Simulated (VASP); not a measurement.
# ScCu (Pm-3m) in VASP: further runs, part 2 of 2

VASP 6.6.1. Earlier steps stand in the parts before.

### Step 6. Single point, PBEsol

This run uses another cell than the first one, of 17.26 Å³/atom.

Contents of INCAR:

```
SYSTEM = ScCu
PREC = Accurate
ENCUT = 520
EDIFF = 1E-6
ISMEAR = 0
SIGMA = 0.1
LREAL = .FALSE.
LASPH = .TRUE.
NELM = 100
ALGO = Normal
ISIF = 2
LWAVE = .FALSE.
LCHARG = .FALSE.
GGA = PS
NBANDS = 18
```

Contents of KPOINTS:

```
Automatic mesh
0
G
  6 6 6
  0 0 0
```

Contents of POSCAR:

```
ScCu
1.0
    3.2560000000      0.0000000000      0.0000000000
    0.0000000000      3.2560000000      0.0000000000
    0.0000000000      0.0000000000      3.2560000000
Sc Cu
1 1
Direct
    0.5000000000      0.5000000000      0.5000000000
    0.0000000000      0.0000000000      0.0000000000
```

Potentials or basis: VASP PAW PBE potentials, release 64 (Sc_sv, Cu).

Started as:

```
cat potpaw_PBE.64/Sc_sv/POTCAR potpaw_PBE.64/Cu/POTCAR > POTCAR
mpirun -np 1 vasp_std > vasp.out
```

OUTCAR:

```text
SYSTEM = ScCu
   PREC = Accurate
   ENCUT = 520
   EDIFF = 1E-6
   ISMEAR = 0
   LREAL = .FALSE.
   LASPH = .TRUE.
   NELM = 100
   ISIF = 2
   GGA = PS

 ion  position               nearest neighbor table
   1  0.500  0.500  0.500-   2 2.82   2 2.82   2 2.82   2 2.82   2 2.82   2 2.82   2 2.82   2 2.82

   2  0.000  0.000  0.000-   1 2.82   1 2.82   1 2.82   1 2.82   1 2.82   1 2.82   1 2.82   1 2.82

  LATTYP: Found a simple cubic cell.
 ALAT       =     3.2560000000

  Lattice vectors:

 A1 = (   3.2560000000,   0.0000000000,   0.0000000000)
 A2 = (   0.0000000000,   3.2560000000,   0.0000000000)
 A3 = (   0.0000000000,   0.0000000000,   3.2560000000)

Analysis of symmetry for initial positions (statically):
=====================================================================
 Subroutine PRICEL returns:
 Original cell was already a primitive cell.

 Routine SETGRP: Setting up the symmetry group for a
 simple cubic supercell.

 Subroutine GETGRP returns: Found 48 space group operations
 (whereof 48 operations were pure point group operations)
 out of a pool of 48 trial point group operations.

The static configuration has the point symmetry O_h .

Analysis of symmetry for dynamics (positions and initial velocities):
=====================================================================
 Subroutine PRICEL returns:
 Original cell was already a primitive cell.

 Routine SETGRP: Setting up the symmetry group for a
 simple cubic supercell.

 Subroutine GETGRP returns: Found 48 space group operations
 (whereof 48 operations were pure point group operations)
 out of a pool of 48 trial point group operations.

The dynamic configuration has the point symmetry O_h .

 Subroutine INISYM returns: Found 48 space group operations
 (whereof 48 operations are pure point group operations),
 and found     1 'primitive' translations

[... 105 lines left out ...]
   EFERMI_NEDOS =   21; number of points for ismear=-14 and -15
   IALGO  =     38    algorithm
   IMIX   =      4    mixing-type and parameters
     AMIX     =   0.40;   BMIX     =  1.00
     AMIX_MAG =   1.60;   BMIX_MAG =  1.00
  volume/ion in A,a.u.               =      17.26       116.47
  Fermi-wavevector in a.u.,A,eV,Ry     =   1.408850  2.662340 27.005625  1.984857
  Thomas-Fermi vector in A             =   2.530966
   LORBIT       =      0    0 simple, 1 ext, 2 COOP (PROOUT), +10 PAW based schemes
   GGA     = PS    functional components
   LHFCALC =     F    Hartree Fock is set to
   AEXX    =    0.0000 exact exchange contribution
   IVDW    =     0    specifies the selected vdW correction
   LEPSILON=     F    determine dielectric tensor
   LRPA    =     F    only Hartree local field effects (RPA)
 non-spin polarized calculation
 Gauss-broadening in eV      SIGMA  =   0.10
  energy-cutoff  :      520.00
  volume of cell :       34.52
 maximum number of plane-waves:       952
   NGX = 13   NGY = 13   NGZ = 13

 number of electron      21.9999972 magnetization

 Free energy of the ion-electron system (eV)
  ---------------------------------------------------
  ext. energy  EPLUGINS =         0.00000000
  ---------------------------------------------------
  free energy    TOTEN  =       -11.41560305 eV

  energy without entropy =      -11.41145741  energy(sigma->0) =      -11.41353023

 E-fermi :   5.3198     XC(G=0): -11.2558

 val. band max:        5.2433336196   @ k =   0.3333   0.3333   0.1667
 cond. band min:       5.4783452625   @ k =   0.3333   0.3333   0.1667
 fundamental gap:      0.2350116429
 Fermi energy:         5.3197757753

 k-point     1 :       0.0000    0.0000    0.0000
  band No.  band energies     occupation
      1     -44.0742      2.00000
      2     -22.6828      2.00000
      3     -22.6828      2.00000
      4     -22.6828      2.00000
      5      -1.7191      2.00000
      6       1.5631      2.00000
[... 397 lines left out ...]
      5       1.9430      2.00000
      6       1.9430      2.00000
[... 10 lines left out ...]
     17      11.5914      0.00000
     18      11.5914      0.00000

------------------------ aborting loop because EDIFF is reached ----------------------------------------

  FORCE on cell =-STRESS in cart. coord.  units (eV):
  Direction    XX          YY          ZZ          XY          YZ          ZX
  --------------------------------------------------------------------------------------
  -------------------------------------------------------------------------------------
  Total       -0.7215635     -0.7215635     -0.7215635     -0.0000000      0.0000000     -0.0000000
  in kB      -33.4912943    -33.4912943    -33.4912943     -0.0000000      0.0000000     -0.0000000
  external PRESSURE =     -33.4912943 kB  Pullay stress =       0.0000000 kB

 VOLUME and BASIS-vectors are now :
 -----------------------------------------------------------------------------
  energy-cutoff  :      520.00
  volume of cell :       34.52
      direct lattice vectors                 reciprocal lattice vectors
     3.256000000  0.000000000  0.000000000     0.307125307  0.000000000  0.000000000
     0.000000000  3.256000000  0.000000000     0.000000000  0.307125307  0.000000000
     0.000000000  0.000000000  3.256000000     0.000000000  0.000000000  0.307125307

 POSITION                                       TOTAL-FORCE (eV/Angst)
 -----------------------------------------------------------------------------------
      1.62800      1.62800      1.62800         0.000000      0.000000      0.000000
      0.00000      0.00000      0.00000         0.000000      0.000000      0.000000
 -----------------------------------------------------------------------------------
    total drift:                                0.000000      0.000000     -0.000000

  FREE ENERGIE OF THE ION-ELECTRON SYSTEM (eV)
  ---------------------------------------------------
  free  energy   TOTEN  =       -11.4156030487 eV

  energy  without entropy=      -11.4114574050  energy(sigma->0) =      -11.41353023
```

stdout:

```text
POSCAR found type information on POSCAR ScCu
 POSCAR found :  2 types and       2 ions
 scaLAPACK will be used
 -----------------------------------------------------------------------------
|                                                                             |
|                                                                             |
|     You enforced a specific xc type in the INCAR file but a different       |
|     I HOPE YOU KNOW WHAT YOU ARE DOING!                                     |
|                                                                             |
 -----------------------------------------------------------------------------

 LDA part: xc-table for (Slater+PW92), standard interpolation
 POSCAR, INCAR and KPOINTS ok, starting setup
 FFT: planning ... GRIDC
 FFT: planning ... GRID_SOFT
 FFT: planning ... GRID
 WAVECAR not read
 entering main loop
```

Wall time 11 s (1 thread of Intel Xeon 6975P-C (Granite Rapids), shared host); peak memory 0.14 GiB.

Results:

```
Free energy            : -11.4156 eV
Pressure               : -3.3 GPa
Band gap on the k mesh : zero (bands 11 and 12 overlap by 1.96 eV)
```

Levels at points of the mesh, in eV from the Fermi level:
```
           k point  band 7  band 8  band 9  band 10  band 11  band 12  band 13  band 14  band 15  band 16
(0.00, 0.00, 0.00)   -3.76   -2.91   -2.91    -2.91     0.58     0.58     3.25     3.25     3.25     6.82
(0.50, 0.00, 0.00)   -3.24   -3.02   -3.02    -2.81    -2.02     0.36     1.47     1.47     3.16     4.31
(0.50, 0.50, 0.00)   -3.24   -3.24   -2.57    -1.73     0.20     0.20     0.95     2.59     2.59     3.91
(0.50, 0.50, 0.50)   -3.38   -2.56   -2.56    -1.38    -1.38    -1.38     3.18     3.98     3.98     6.27
```

Caveat: the cell stands under tension; the PAW data sets were made with another functional, which shifts forces and pressure a little.

### Step 7. Summary

```csv
task,cell,k mesh,cutoff (eV),smearing,gap on the mesh (eV),pressure (GPa),relaxed volume (Å³/atom)
single point,"a = 3.209 Å, 2 atoms",14 × 14 × 14,520,gaussian 0.1 eV,none,0.4,-
relaxation of cell and atoms,"relaxed from a = 3.256 Å, 2 atoms",14 × 14 × 14,600,gaussian 0.1 eV,none,0.0,16.61
single point,"a = 3.211 Å, 2 atoms",14 × 14 × 14,520,fermi-dirac 0.15 eV,none,0.4,-
relaxation of cell and atoms,"relaxed from a = 3.209 Å, 2 atoms",14 × 14 × 14,600,fermi-dirac 0.15 eV,none,0.0,16.64
single point,"a = 3.256 Å, 2 atoms",6 × 6 × 6,520,gaussian 0.1 eV,none,-3.3,-
```

Alike in all rows: level PBEsol; potentials or basis VASP PAW PBE potentials, release 64 (Sc_sv, Cu); no spin polarisation.

Caveats: the PAW data sets were made with another functional, which shifts forces and pressure a little; the cell stands under tension (at least some runs).

Total energies depend on the potentials used, so only differences within one code and one set of settings carry meaning.
